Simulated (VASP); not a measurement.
# RhPb (P6/mmm) in VASP: a series of runs

RhPb is run at these levels: r2SCAN; tasks: single point.

Everything below comes from runs of VASP 6.6.1. Logs are shortened: lines on timing, memory, paths and dates and some standing lists are left out, and cuts for length are marked.

**1. The cell of the first run**

The structure is hexagonal, space group P6/mmm (No. 191). Conventional cell: a = 5.708 Å, b = 5.708 Å, c = 4.456 Å, α = 90.00°, β = 90.00°, γ = 120.00°. Rh (site symmetry mmm) has 6 Pb at 2.77 to 2.85 Å and 4 Rh at 2.85 Å within 3.7 Å. Pb (site symmetry -6m2) has 6 Rh at 2.77 Å and 3 Pb at 3.30 Å within 3.7 Å. Pb (site symmetry 6/mmm) has 6 Rh at 2.85 Å within 3.8 Å.

**2. Single point, r2SCAN**

Input file POSCAR:

```
RhPb
1.0
    5.7080907462     -0.0000000029      0.0000000000
   -2.8540453706      4.9433515947      0.0000000000
    0.0000000000      0.0000000000      4.4559496800
Rh Pb
3 3
Direct
    0.5000000000      0.0000000000      0.0000000000
    0.5000000000      0.5000000000      0.0000000000
    0.0000000000      0.5000000000      0.0000000000
    0.3333333333      0.6666666667      0.5000000000
    0.6666666667      0.3333333333      0.5000000000
    0.0000000000      0.0000000000      0.0000000000
```

Input file INCAR.step1:

```
SYSTEM = RhPb
  ALGO = Normal
  EDIFF = 1E-4
  ENCUT = 520
  GGA = PE
  ISMEAR = -1
  LASPH = .TRUE.
  LCHARG = .FALSE.
  LREAL = .FALSE.
  LWAVE = .TRUE.
  NBANDS = 52
  NELM = 60
  PREC = Accurate
  SIGMA = 0.1
```

Input file INCAR.step2:

```
SYSTEM = RhPb
  ALGO = Normal
  EDIFF = 1E-6
  ENCUT = 520
  ISIF = 2
  ISMEAR = -1
  ISTART = 1
  LASPH = .TRUE.
  LCHARG = .TRUE.
  LELF = .TRUE.
  LMIXTAU = .TRUE.
  LREAL = .FALSE.
  LVHAR = .TRUE.
  LWAVE = .FALSE.
  METAGGA = R2SCAN
  NBANDS = 52
  NELM = 60
  PREC = Accurate
  SIGMA = 0.1
```

Input file KPOINTS:

```
k-points
0
G
  7 7 8
  0 0 0
```

Potentials or basis: VASP PAW PBE potentials, release 64 (Rh_pv, Pb_d).

Command:

```bash
> cat potpaw_PBE.64/Rh_pv/POTCAR potpaw_PBE.64/Pb_d/POTCAR > POTCAR
> cp INCAR.step1 INCAR
> mpirun -np 1 vasp_std > vasp.out
> cp INCAR.step2 INCAR
> mpirun -np 1 vasp_std > vasp.out
```

OUTCAR:

```text
SYSTEM = RhPb
   EDIFF = 1E-6
   ENCUT = 520
   ISIF = 2
   ISMEAR = -1
   ISTART = 1
   LASPH = .TRUE.
   LREAL = .FALSE.
   METAGGA = R2SCAN
   NELM = 60
   PREC = Accurate

 ion  position               nearest neighbor table
   1  0.500  0.000  0.000-   4 2.77   5 2.77   4 2.77   5 2.77   3 2.85   3 2.85   2 2.85   2 2.85
                             6 2.85   6 2.85
   2  0.500  0.500  0.000-   4 2.77   5 2.77   4 2.77   5 2.77   6 2.85   6 2.85   1 2.85   1 2.85
                             3 2.85   3 2.85
   3  0.000  0.500  0.000-   4 2.77   5 2.77   4 2.77   5 2.77   1 2.85   1 2.85   6 2.85   6 2.85
                             2 2.85   2 2.85
   4  0.333  0.667  0.500-   1 2.77   1 2.77   3 2.77   3 2.77   2 2.77   2 2.77   5 3.30   5 3.30
                             5 3.30   6 3.98   6 3.98   6 3.98   6 3.98   6 3.98   6 3.98
   5  0.667  0.333  0.500-   1 2.77   1 2.77   3 2.77   3 2.77   2 2.77   2 2.77   4 3.30   4 3.30
                             4 3.30   6 3.98   6 3.98   6 3.98   6 3.98   6 3.98   6 3.98
   6  0.000  0.000  0.000-   2 2.85   2 2.85   3 2.85   3 2.85   1 2.85   1 2.85   5 3.98   4 3.98
                             5 3.98   4 3.98   5 3.98   5 3.98   4 3.98   4 3.98   5 3.98   4 3.98

  LATTYP: Found a hexagonal cell.
 ALAT       =     5.7080907462
 C/A-ratio  =     0.7806374983

  Lattice vectors:

 A1 = (   5.7080907462,  -0.0000000029,   0.0000000000)
 A2 = (  -2.8540453706,   4.9433515947,   0.0000000000)
 A3 = (   0.0000000000,   0.0000000000,   4.4559496800)

Analysis of symmetry for initial positions (statically):
=====================================================================
 Subroutine PRICEL returns:
 Original cell was already a primitive cell.

 Routine SETGRP: Setting up the symmetry group for a
 hexagonal supercell.

 Subroutine GETGRP returns: Found 24 space group operations
 (whereof 24 operations were pure point group operations)
 out of a pool of 24 trial point group operations.

The static configuration has the point symmetry D_6h.

Analysis of symmetry for dynamics (positions and initial velocities):
=====================================================================
 Subroutine PRICEL returns:
 Original cell was already a primitive cell.

 Routine SETGRP: Setting up the symmetry group for a
 hexagonal supercell.

 Subroutine GETGRP returns: Found 24 space group operations
 (whereof 24 operations were pure point group operations)
 out of a pool of 24 trial point group operations.

The dynamic configuration has the point symmetry D_6h.

 Subroutine INISYM returns: Found 24 space group operations
 (whereof 24 operations are pure point group operations),
 and found     1 'primitive' translations

----------------------------------------------------------------------------------------

                                     Primitive cell

  volume of cell :     125.7340

  direct lattice vectors                    reciprocal lattice vectors
     5.708090746 -0.000000003  0.000000000     0.175189927  0.101145951  0.000000000
    -2.854045371  4.943351595  0.000000000     0.000000000  0.202291903  0.000000000
     0.000000000  0.000000000  4.455949680     0.000000000  0.000000000  0.224419051

  length of vectors
     5.708090746  5.708090746  4.455949680     0.202291903  0.202291903  0.224419051

  position of ions in fractional coordinates (direct lattice)
     0.500000000  0.000000000  0.000000000
     0.500000000  0.500000000  0.000000000
     0.000000000  0.500000000  0.000000000
     0.333333333  0.666666667  0.500000000
     0.666666667  0.333333333  0.500000000
     0.000000000  0.000000000  0.000000000

  ion indices of the primitive-cell ions
   primitive index   ion index
                 1           1
                 2           2
                 3           3
                 4           4
                 5           5
                 6           6

----------------------------------------------------------------------------------------

 KPOINTS: k-points

Automatic generation of k-mesh.
 Grid dimensions read from file:
 generate k-points for:    7    7    8

 Generating k-lattice:

  Cartesian coordinates                     Fractional coordinates (reciprocal lattice)
     0.025027132  0.014449422  0.000000000     0.142857143  0.000000000  0.000000000
     0.000000000  0.028898843  0.000000000     0.000000000  0.142857143  0.000000000
     0.000000000  0.000000000  0.028052381     0.000000000  0.000000000  0.125000000

  Length of vectors
     0.028898843  0.028898843  0.028052381

  Shift w.r.t. Gamma in fractional coordinates (k-lattice)
     0.000000000  0.000000000  0.000000000

 Subroutine IBZKPT returns following result:
 ===========================================

 Found     40 irreducible k-points:

 Following reciprocal coordinates:
            Coordinates               Weight
  0.000000  0.000000  0.000000      1.000000
  0.142857  0.000000  0.000000      6.000000
  0.285714  0.000000  0.000000      6.000000
  0.428571  0.000000  0.000000      6.000000
  0.142857  0.142857  0.000000      6.000000
  0.285714  0.142857  0.000000     12.000000
[... 16 lines left out ...]
  0.428571  0.142857  0.250000     12.000000
  0.285714  0.285714  0.250000     12.000000
 [... further k-points ...]
   k-points           NKPTS =     40   k-points in BZ     NKDIM =     40   number of bands    NBANDS=     52
   number of dos      NEDOS =    301   number of ions     NIONS =      6
   total plane-waves  NPLWV =  63504
   dimension x,y,z NGX =    42 NGY =   42 NGZ =   36
   dimension x,y,z NGXF=    84 NGYF=   84 NGZF=   72
   ions per type =               3   3
   NGX,Y,Z   is equivalent  to a cutoff of  12.23, 12.23, 13.43 a.u.
   NGXF,Y,Z  is equivalent  to a cutoff of  24.46, 24.46, 26.86 a.u.
 SYSTEM =  RhPb
   PREC   = accura    normal or accurate (medium, high low for compatibility)
   ISTART =      1    job   : 0-new  1-cont  2-samecut
   ICHARG =      0    charge: 1-file 2-atom 10-const
   ISPIN  =      1    spin polarized calculation?
   LNONCOLLINEAR =      F non collinear calculations
   LSORBIT =      F    spin-orbit coupling
   LASPH  =      T    aspherical Exc in radial PAW
   ENCUT  =  520.0 eV  38.22 Ry    6.18 a.u.  10.61 10.61  8.29*2*pi/ulx,y,z
   NELM   =     60;   NELMIN=  2; NELMDL=  0     # of ELM steps
   EDIFF  = 0.1E-05   stopping-criterion for ELM
   LREAL  =      F    real-space projection
   EDIFFG = 0.1E-04   stopping-criterion for IOM
   NSW    =      0    number of steps for IOM
   IBRION =     -1    ionic relax: 0-MD 1-quasi-New 2-CG
   NFREE  =      0    steps in history (QN), initial steepest desc. (CG)
   ISIF   =      2    stress and relaxation
   ISYM   =      2    0-nonsym 1-usesym 2-fastsym
   POTIM  = 0.5000    time-step for ionic-motion
   TEBEG  =    0.0;   TEEND  =   0.0 temperature during run
   PSTRESS=    0.0 pullay stress
   NELECT =      87.0000    total number of electrons
   NUPDOWN=      -1.0000    fix difference up-down
   EMIN   =  10.00;   EMAX   =-10.00  energy-range for DOS
   EFERMI =   0.00;   METHOD = LEGACY
   ISMEAR =    -1;   SIGMA  =   0.10  broadening in eV -4-tet -1-fermi 0-gaus
   EFERMI_NEDOS =   21; number of points for ismear=-14 and -15
   IALGO  =     38    algorithm
   IMIX   =      4    mixing-type and parameters
     AMIX     =   0.40;   BMIX     =  1.00
     AMIX_MAG =   1.60;   BMIX_MAG =  1.00
  volume/ion in A,a.u.               =      20.96       141.42
  Fermi-wavevector in a.u.,A,eV,Ry     =   1.447984  2.736293 28.526751  2.096657
  Thomas-Fermi vector in A             =   2.565876
   LORBIT       =      0    0 simple, 1 ext, 2 COOP (PROOUT), +10 PAW based schemes
   METAGGA = R2SCAN    functional components
   LHFCALC =     F    Hartree Fock is set to
   AEXX    =    0.0000 exact exchange contribution
   IVDW    =     0    specifies the selected vdW correction
   LEPSILON=     F    determine dielectric tensor
   LRPA    =     F    only Hartree local field effects (RPA)
 non-spin polarized calculation
  energy-cutoff  :      520.00
  volume of cell :      125.73
 maximum number of plane-waves:      3425
   NGX = 21   NGY = 21   NGZ = 17

 number of electron      86.9999967 magnetization

 Free energy of the ion-electron system (eV)
  ---------------------------------------------------
  ext. energy  EPLUGINS =         0.00000000
  ---------------------------------------------------
  free energy    TOTEN  =      -242.11293775 eV

  energy without entropy =     -242.04787755  energy(sigma->0) =     -242.08040765

 E-fermi :   8.9998     XC(G=0): -12.4663

 val. band max:        8.9911054209   @ k =   0.0000   0.0000   0.2500
 cond. band min:       9.0091001729   @ k =   0.4286   0.0000   0.3750
 fundamental gap:      0.0179947520
 Fermi energy:         8.9998341576

 k-point     1 :       0.0000    0.0000    0.0000
  band No.  band energies     occupation
      1     -38.5762      2.00000
      2     -38.4087      2.00000
      3     -38.3983      2.00000
      4     -38.3983      2.00000
      5     -38.3735      2.00000
      6     -38.3735      2.00000
[... 44 lines left out ...]
     51      13.6625      0.00000
     52      14.6275      0.00000

 k-point     2 :       0.1429    0.0000    0.0000
  band No.  band energies     occupation
      1     -38.5645      2.00000
      2     -38.4072      2.00000
      3     -38.3982      2.00000
      4     -38.3902      2.00000
      5     -38.3751      2.00000
      6     -38.3735      2.00000
[... 44 lines left out ...]
     51      13.7458      0.00000
     52      14.5393      0.00000

 k-point     3 :       0.2857    0.0000    0.0000
  band No.  band energies     occupation
      1     -38.5343      2.00000
      2     -38.4030      2.00000
      3     -38.3974      2.00000
      4     -38.3792      2.00000
      5     -38.3735      2.00000
      6     -38.3680      2.00000
[... 44 lines left out ...]
     51      13.8155      0.00000
     52      14.3518      0.00000
[... 1046 lines left out ...]
 k-point    23 :       0.4286    0.1429    0.2500
  band No.  band energies     occupation
      1     -38.4874      2.00000
      2     -38.4082      2.00000
      3     -38.3969      2.00000
      4     -38.3870      2.00000
      5     -38.3734      2.00000
      6     -38.3272      2.00000
[... 44 lines left out ...]
     51      15.5158      0.00000
     52      15.5790      0.00000

 k-point    24 :       0.2857    0.2857    0.2500
  band No.  band energies     occupation
      1     -38.4723      2.00000
      2     -38.4268      2.00000
      3     -38.3954      2.00000
      4     -38.3886      2.00000
      5     -38.3734      2.00000
      6     -38.3310      2.00000
[... 44 lines left out ...]
     51      15.1989      0.00000
     52      15.5344      0.00000

 [... further k-points ...]

------------------------ aborting loop because EDIFF is reached ----------------------------------------

  FORCE on cell =-STRESS in cart. coord.  units (eV):
  Direction    XX          YY          ZZ          XY          YZ          ZX
  --------------------------------------------------------------------------------------
  -------------------------------------------------------------------------------------
  Total        0.3150034      0.3150034      0.5203927     -0.0000000      0.0000000      0.0000000
  in kB        4.0139609      4.0139609      6.6311542     -0.0000000      0.0000000      0.0000000
  external PRESSURE =       4.8863587 kB  Pullay stress =       0.0000000 kB

 VOLUME and BASIS-vectors are now :
 -----------------------------------------------------------------------------
  energy-cutoff  :      520.00
  volume of cell :      125.73
      direct lattice vectors                 reciprocal lattice vectors
     5.708090746 -0.000000003  0.000000000     0.175189927  0.101145951  0.000000000
    -2.854045371  4.943351595  0.000000000     0.000000000  0.202291903  0.000000000
     0.000000000  0.000000000  4.455949680     0.000000000  0.000000000  0.224419051

 POSITION                                       TOTAL-FORCE (eV/Angst)
 -----------------------------------------------------------------------------------
      2.85405     -0.00000      0.00000         0.000000      0.000000      0.000000
      1.42702      2.47168      0.00000         0.000000      0.000000      0.000000
     -1.42702      2.47168      0.00000         0.000000      0.000000      0.000000
      0.00000      3.29557      2.22797         0.000000     -0.000000      0.000000
      2.85405      1.64778      2.22797        -0.000000      0.000000      0.000000
      0.00000      0.00000      0.00000         0.000000      0.000000      0.000000
 -----------------------------------------------------------------------------------
    total drift:                                0.000000     -0.000000     -0.000000

  FREE ENERGIE OF THE ION-ELECTRON SYSTEM (eV)
  ---------------------------------------------------
  free  energy   TOTEN  =      -242.1129377498 eV

  energy  without entropy=     -242.0478775504  energy(sigma->0) =     -242.08040765
```

It took 12 min on 1 thread of Intel Xeon Platinum 8259CL at 2.50GHz (Skylake/Cascade Lake), shared host; peak memory 0.38 GiB.

What came out:

```
Free energy            : -242.1129 eV
Pressure               : 0.5 GPa
Band gap on the k mesh : zero (an odd number of electrons rules out a gap without spin polarisation)
```

Caveat: the PAW data sets were made with another functional, which shifts forces and pressure a little; spin-orbit coupling is left out, which moves the levels of the heavy elements.

**3. Single point, r2SCAN**

This run uses another cell than the first one, of 21.37 Å³/atom.

POSCAR: that of step 2 with these lines changed.

```diff
@@ -2,5 +2,5 @@
 1.0
-    5.7080907462     -0.0000000029      0.0000000000
-   -2.8540453706      4.9433515947      0.0000000000
-    0.0000000000      0.0000000000      4.4559496800
+    5.7458937745      0.0000000029      0.0000000000
+   -2.8729468897      4.9760899747      0.0000000000
+    0.0000000000      0.0000000000      4.4854601500
 Rh Pb
```

Input file INCAR.step1:

```
PREC = Accurate ; ENCUT = 520
ISMEAR = -1 ; SIGMA = 0.1
LREAL = False ; LASPH = True
NELM = 100 ; NBANDS = 52
GGA = PE ; ALGO = Normal
EDIFF = 1E-4 ; LWAVE = True
LCHARG = False
```

Input file INCAR.step2:

```
PREC = Accurate ; ENCUT = 520
EDIFF = 1E-6 ; ISMEAR = -1
SIGMA = 0.1 ; LREAL = False
LASPH = True ; NELM = 100
ALGO = Normal ; ISIF = 2
LWAVE = False ; LCHARG = False
METAGGA = R2SCAN ; LMIXTAU = True
NBANDS = 52 ; ISTART = 1
```

Input file KPOINTS:

```
Automatic mesh
0
Gamma
  7 7 8
```

Potentials or basis: VASP PAW PBE potentials, release 64 (Rh_pv, Pb_d).

Command:

```bash
> cat potpaw_PBE.64/Rh_pv/POTCAR potpaw_PBE.64/Pb_d/POTCAR > POTCAR
> cp INCAR.step1 INCAR
> mpirun -np 1 vasp_std > vasp.out
> cp INCAR.step2 INCAR
> mpirun -np 1 vasp_std > vasp.out
```

Run time: 14 min. Hardware: 1 thread of Intel Xeon Platinum 8259CL at 2.50GHz (Skylake/Cascade Lake), shared host; peak memory 0.43 GiB.

Results (log left out):

| Property | Result |
| --- | --- |
| Free energy | -242.1029 eV |
| Pressure | -1.9 GPa |
| Band gap on the k mesh | zero (an odd number of electrons rules out a gap without spin polarisation) |

Stress tensor (GPa, compression positive):
```
-1.98  0.00  0.00
 0.00 -1.98  0.00
 0.00  0.00 -1.72
```

Levels at points of the mesh, in eV from the Fermi level:
```
           k point  band 40  band 41  band 42  band 43  band 44  band 45  band 46  band 47
(0.00, 0.00, 0.00)    -0.98    -0.98    -0.93    -0.93    -0.13     0.62     2.04     2.04
(0.00, 0.00, 0.50)    -1.10    -1.10    -0.89    -0.89    -0.79    -0.79    -0.42     0.18
```

Caveat: the PAW data sets were made with another functional, which shifts forces and pressure a little; spin-orbit coupling is left out, which moves the levels of the heavy elements.

The gap in the log of VASP goes by the Fermi energy; the results here count the filled bands.